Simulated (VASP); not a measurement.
Energy against volume of SnTe (rock salt). Method: SCAN meta-GGA, VASP's PBE PAW potentials (set 64) (plane waves; VASP).

```json
[
 {"V (Å³/atom)": "29.996", "E (eV/atom)": "-36.76239"},
 {"V (Å³/atom)": "30.953", "E (eV/atom)": "-36.77504"},
 {"V (Å³/atom)": "31.910", "E (eV/atom)": "-36.77896"},
 {"V (Å³/atom)": "32.868", "E (eV/atom)": "-36.77508"},
 {"V (Å³/atom)": "33.825", "E (eV/atom)": "-36.76431"}
]
```

Question: Fit a third-order Birch-Murnaghan equation of state.

Answer: 
```
Item                                             Value
---------------------------------------  -------------
volume per atom                          31.89 Å³/atom
bulk modulus                                  434 kbar
pressure derivative of the bulk modulus           2.89
lattice constant a                             6.343 Å
```

Measured: bulk modulus 37.8 GPa (computed value off by +14.8 %), as given by Cormac Toher et al., Physical Review Materials (2017), arXiv:1611.05714; a 6.316 Å (computed value off by +0.4 %), as given by Ayanesh Maiti et al., Applied Physics Letters (2022), arXiv:2109.01420. The calculation is for a static lattice, while the measured bulk modulus, a hold thermal and zero-point effects, which are part of the difference.

The compound is SnTe in the rock salt structure, which distorts at low temperature. It was relaxed first.
